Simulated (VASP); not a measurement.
# ZrPbO3 (Cmmm) in VASP: single point with PBEsol

Aim: the single point of ZrPbO3 with PBEsol.

All numbers are computed with VASP 6.6.1; they aren't measurements. Logs are shortened: lines on timing, memory, paths and dates and some standing lists are left out, and cuts for length are marked.

## (1) The cell of the first run

It takes space group Cmmm (No. 65, orthorhombic). Conventional cell: a = 5.754 Å, b = 5.959 Å, c = 4.141 Å, α = 90.00°, β = 90.00°, γ = 90.00°. Zr (site symmetry mmm) has 6 O at 2.07 Å within 2.7 Å. Pb (site symmetry mmm) has 12 O at 2.88 to 2.98 Å and 8 Zr at 3.54 to 3.63 Å within 3.8 Å. Within 2.7 Å of O (site symmetry mmm) lie 2 Zr at 2.07 Å. O (site symmetry 2/m) has 2 Zr at 2.07 Å within 2.7 Å.

## (2) Single point, PBEsol (strain +0.0350 x Voigt [0, 0, 0, 1, 0, 0])

Contents of INCAR:

```
SYSTEM = ZrPbO3
PREC = Accurate ; ENCUT = 520
EDIFF = 1E-7 ; ISMEAR = 0
SIGMA = 0.05 ; LREAL = .False.
LASPH = .True. ; NELM = 100
ALGO = Normal ; ISIF = 2
LWAVE = .False. ; LCHARG = .False.
GGA = PS ; NBANDS = 30
```

Contents of KPOINTS:

```
regular mesh
0
Gamma
  8 8 8
  0 0 0
```

Contents of POSCAR:

```
ZrPbO3
1.0
    4.1412871263      0.0000000000      0.0000000000
    0.0000000000      4.1412871263      0.0724725247
    0.0000000000      0.0724725247      4.1412871263
Zr Pb O
1 1 3
Direct
    0.0000000000      0.0000000000      0.0000000000
    0.5000000000      0.5000000000      0.5000000000
    0.5000000000      0.0000000000      0.0000000000
    0.0000000000      0.0000000000      0.5000000000
    0.0000000000      0.5000000000      0.0000000000
```

Potentials or basis: VASP PAW PBE potentials, release 64 (Zr_sv, Pb_d, O).

Run with:

```bash
cat potpaw_PBE.64/Zr_sv/POTCAR potpaw_PBE.64/Pb_d/POTCAR potpaw_PBE.64/O/POTCAR > POTCAR
mpirun -np 1 vasp_std > vasp.out
```

OUTCAR:

```text
SYSTEM = ZrPbO3
   PREC = Accurate
   ENCUT = 520
   EDIFF = 1E-7
   ISMEAR = 0
   LREAL = .False.
   LASPH = .True.
   NELM = 100
   ISIF = 2
   GGA = PS

 ion  position               nearest neighbor table
   1  0.000  0.000  0.000-   3 2.07   3 2.07   5 2.07   4 2.07   5 2.07   4 2.07   2 3.54   2 3.54
                             2 3.54   2 3.54   2 3.63   2 3.63   2 3.63   2 3.63
   2  0.500  0.500  0.500-   3 2.88   3 2.88   4 2.93   5 2.93   5 2.93   4 2.93   4 2.93   5 2.93
                             5 2.93   4 2.93   3 2.98   3 2.98   1 3.54   1 3.54   1 3.54   1 3.54
   3  0.500  0.000  0.000-   1 2.07   1 2.07   2 2.88   2 2.88   2 2.98   2 2.98
   4  0.000  0.000  0.500-   1 2.07   1 2.07   2 2.93   2 2.93   2 2.93   2 2.93
   5  0.000  0.500  0.000-   1 2.07   1 2.07   2 2.93   2 2.93   2 2.93   2 2.93

  LATTYP: Found a base centered orthorhombic cell.
 ALAT       =     5.7541727924
 B/A-ratio  =     1.0356234097
 C/A-ratio  =     0.7197015585

  Lattice vectors:

 A1 = (   0.0000000000,  -0.0724725247,  -4.1412871263)
 A2 = (   0.0000000000,   4.1412871263,   0.0724725247)
 A3 = (   4.1412871263,   0.0000000000,   0.0000000000)

Analysis of symmetry for initial positions (statically):
=====================================================================
 Subroutine PRICEL returns:
 Original cell was already a primitive cell.

 Routine SETGRP: Setting up the symmetry group for a
 base centered orthorhombic supercell.

 Subroutine GETGRP returns: Found  8 space group operations
 (whereof  8 operations were pure point group operations)
 out of a pool of  8 trial point group operations.

The static configuration has the point symmetry D_2h.

Analysis of symmetry for dynamics (positions and initial velocities):
=====================================================================
 Subroutine PRICEL returns:
 Original cell was already a primitive cell.

 Routine SETGRP: Setting up the symmetry group for a
 base centered orthorhombic supercell.

 Subroutine GETGRP returns: Found  8 space group operations
 (whereof  8 operations were pure point group operations)
 out of a pool of  8 trial point group operations.

The dynamic configuration has the point symmetry D_2h.

 Subroutine INISYM returns: Found  8 space group operations
 (whereof  8 operations are pure point group operations),
 and found     1 'primitive' translations

----------------------------------------------------------------------------------------

                                     Primitive cell

  volume of cell :      71.0024

[... 92 lines left out ...]
   ENCUT  =  520.0 eV  38.22 Ry    6.18 a.u.   7.70  7.70  7.70*2*pi/ulx,y,z
   NELM   =    100;   NELMIN=  2; NELMDL= -5     # of ELM steps
   EDIFF  = 0.1E-06   stopping-criterion for ELM
   LREAL  =      F    real-space projection
   EDIFFG = 0.1E-05   stopping-criterion for IOM
   NSW    =      0    number of steps for IOM
   IBRION =     -1    ionic relax: 0-MD 1-quasi-New 2-CG
   NFREE  =      0    steps in history (QN), initial steepest desc. (CG)
   ISIF   =      2    stress and relaxation
   ISYM   =      2    0-nonsym 1-usesym 2-fastsym
   POTIM  = 0.5000    time-step for ionic-motion
   TEBEG  =    0.0;   TEEND  =   0.0 temperature during run
   PSTRESS=    0.0 pullay stress
   NELECT =      44.0000    total number of electrons
   NUPDOWN=      -1.0000    fix difference up-down
   EMIN   =  10.00;   EMAX   =-10.00  energy-range for DOS
   EFERMI =   0.00;   METHOD = LEGACY
   ISMEAR =     0;   SIGMA  =   0.05  broadening in eV -4-tet -1-fermi 0-gaus
   EFERMI_NEDOS =   21; number of points for ismear=-14 and -15
   IALGO  =     38    algorithm
   IMIX   =      4    mixing-type and parameters
     AMIX     =   0.40;   BMIX     =  1.00
     AMIX_MAG =   1.60;   BMIX_MAG =  1.00
  volume/ion in A,a.u.               =      14.20        95.83
  Fermi-wavevector in a.u.,A,eV,Ry     =   1.395730  2.637547 26.504993  1.948062
  Thomas-Fermi vector in A             =   2.519153
   LORBIT       =      0    0 simple, 1 ext, 2 COOP (PROOUT), +10 PAW based schemes
   GGA     = PS    functional components
   LHFCALC =     F    Hartree Fock is set to
   AEXX    =    0.0000 exact exchange contribution
   IVDW    =     0    specifies the selected vdW correction
   LEPSILON=     F    determine dielectric tensor
   LRPA    =     F    only Hartree local field effects (RPA)
 non-spin polarized calculation
 Gauss-broadening in eV      SIGMA  =   0.05
  energy-cutoff  :      520.00
  volume of cell :       71.00
 maximum number of plane-waves:      1926
 NGX is ok and might be reduce to    32
   NGX = 15   NGY = 15   NGZ = 15

 number of electron      44.0000012 magnetization

 Free energy of the ion-electron system (eV)
  ---------------------------------------------------
  ext. energy  EPLUGINS =         0.00000000
  ---------------------------------------------------
  free energy    TOTEN  =       -41.07804018 eV

  energy without entropy =      -41.07804018  energy(sigma->0) =      -41.07804018

 E-fermi :   5.6580     XC(G=0): -11.2814

 val. band max:        5.4238613835   @ k =   0.0000   0.5000   0.5000
 cond. band min:       7.6764337258   @ k =   0.5000   0.0000   0.0000
 fundamental gap:      2.2525723423
 Fermi energy:         5.6580375023

 k-point     1 :       0.0000    0.0000    0.0000
  band No.  band energies     occupation
      1     -41.3395      2.00000
      2     -19.5962      2.00000
      3     -19.5833      2.00000
      4     -19.5676      2.00000
      5     -11.3330      2.00000
      6     -10.9219      2.00000
[... 781 lines left out ...]
     29      14.0779      0.00000
     30      17.5608      0.00000

 [... further k-points ...]
[... 5 lines left out ...]
  --------------------------------------------------------------------------------------
  -------------------------------------------------------------------------------------
  Total        0.1146070      0.1109535      0.1109535      0.0000000     -1.0044135      0.0000000
  in kB        2.5861206      2.5036795      2.5036795      0.0000000    -22.6647073      0.0000000
  external PRESSURE =       2.5311598 kB  Pullay stress =       0.0000000 kB

 VOLUME and BASIS-vectors are now :
 -----------------------------------------------------------------------------
  energy-cutoff  :      520.00
  volume of cell :       71.00
      direct lattice vectors                 reciprocal lattice vectors
     4.141287126  0.000000000  0.000000000     0.241470820  0.000000000  0.000000000
     0.000000000  4.141287126  0.072472525     0.000000000  0.241544794 -0.004227034
     0.000000000  0.072472525  4.141287126     0.000000000 -0.004227034  0.241544794

 POSITION                                       TOTAL-FORCE (eV/Angst)
 -----------------------------------------------------------------------------------
      0.00000      0.00000      0.00000         0.000000      0.000000      0.000000
      2.07064      2.10688      2.10688         0.000000      0.000000      0.000000
      2.07064      0.00000      0.00000         0.000000     -0.000000      0.000000
      0.00000      0.03624      2.07064         0.000000      0.000000      0.000000
      0.00000      2.07064      0.03624         0.000000      0.000000     -0.000000
 -----------------------------------------------------------------------------------
    total drift:                                0.000000      0.000000     -0.000000

  FREE ENERGIE OF THE ION-ELECTRON SYSTEM (eV)
  ---------------------------------------------------
  free  energy   TOTEN  =       -41.0780401758 eV

  energy  without entropy=      -41.0780401758  energy(sigma->0) =      -41.07804018
```

OSZICAR:

```text
N       E                     dE             d eps       ncg     rms          rms(c)
DAV:   1     0.523168405677E+03    0.52317E+03   -0.22901E+04  6314   0.168E+03
DAV:   2     0.108222170710E+02   -0.51235E+03   -0.48089E+03  6948   0.474E+02
DAV:   3    -0.455868381133E+02   -0.56409E+02   -0.54771E+02  7766   0.162E+02
DAV:   4    -0.486869523027E+02   -0.31001E+01   -0.30930E+01 10186   0.343E+01
DAV:   5    -0.487899918736E+02   -0.10304E+00   -0.10300E+00  8844   0.492E+00    0.307E+01
DAV:   6    -0.413868311824E+02    0.74032E+01   -0.35647E+01  8628   0.390E+01    0.122E+01
DAV:   7    -0.411654277725E+02    0.22140E+00   -0.27610E+00  7816   0.100E+01    0.974E+00
DAV:   8    -0.411046911688E+02    0.60737E-01   -0.61875E-01  8818   0.763E+00    0.446E+00
DAV:   9    -0.410774767808E+02    0.27214E-01   -0.11394E-01  8794   0.253E+00    0.381E-01
DAV:  10    -0.410788572563E+02   -0.13805E-02   -0.11560E-02  8352   0.125E+00    0.777E-01
DAV:  11    -0.410780233622E+02    0.83389E-03   -0.28125E-03  8396   0.690E-01    0.372E-02
DAV:  12    -0.410780344491E+02   -0.11087E-04   -0.19907E-04  9006   0.890E-02    0.186E-02
DAV:  13    -0.410780406999E+02   -0.62508E-05   -0.13221E-05  8048   0.351E-02    0.137E-02
DAV:  14    -0.410780404285E+02    0.27143E-06   -0.13746E-06  8350   0.131E-02    0.316E-03
DAV:  15    -0.410780402361E+02    0.19240E-06   -0.18080E-07  6062   0.529E-03    0.441E-04
DAV:  16    -0.410780401758E+02    0.60289E-07   -0.32867E-08  4668   0.160E-03
   1 F= -.41078040E+02 E0= -.41078040E+02  d E =-.385605E-13
```

stdout:

```text
POSCAR found type information on POSCAR ZrPbO
 POSCAR found :  3 types and       5 ions
 scaLAPACK will be used
 -----------------------------------------------------------------------------
|                                                                             |
|                                                                             |
|     You enforced a specific xc type in the INCAR file but a different       |
|     I HOPE YOU KNOW WHAT YOU ARE DOING!                                     |
|                                                                             |
 -----------------------------------------------------------------------------

 LDA part: xc-table for (Slater+PW92), standard interpolation
 POSCAR, INCAR and KPOINTS ok, starting setup
 FFT: planning ... GRIDC
 FFT: planning ... GRID_SOFT
 FFT: planning ... GRID
 WAVECAR not read
 entering main loop
```

Wall time 80 s (1 thread of Intel Xeon 6975P-C (Granite Rapids), shared host); peak memory 0.33 GiB.

What came out:

| Property | Result |
| --- | --- |
| Free energy | -41.0780 eV |
| Pressure | 0.3 GPa |
| Band gap on the k mesh | 2.25 eV (least direct gap 2.30 eV) |

Levels at points of the mesh, in eV from the valence-band top:
```tsv
k point	band 20	band 21	band 22	band 23	band 24	band 25
(0.00, 0.00, 0.00)	-0.43	-0.41	-0.36	3.62	3.66	3.71
(0.50, 0.00, 0.00)	-0.52	-0.36	-0.04	2.25	3.78	5.01
(0.00, 0.50, 0.00)	-0.45	-0.45	-0.04	2.31	3.69	5.07
(0.50, 0.50, 0.00)	-1.59	-0.77	-0.02	4.29	4.41	4.43
(0.00, 0.50, 0.50)	-1.61	-0.78	0.00	4.28	4.29	4.57
(0.50, 0.50, 0.50)	-0.07	-0.03	-0.02	5.51	5.67	5.84
```

Caveat: the cell differs from its parent crystal (strain +0.0350 x Voigt [0, 0, 0, 1, 0, 0]); the PAW data sets were made with another functional, which shifts forces and pressure a little; spin-orbit coupling is left out, which moves the levels of the heavy elements.
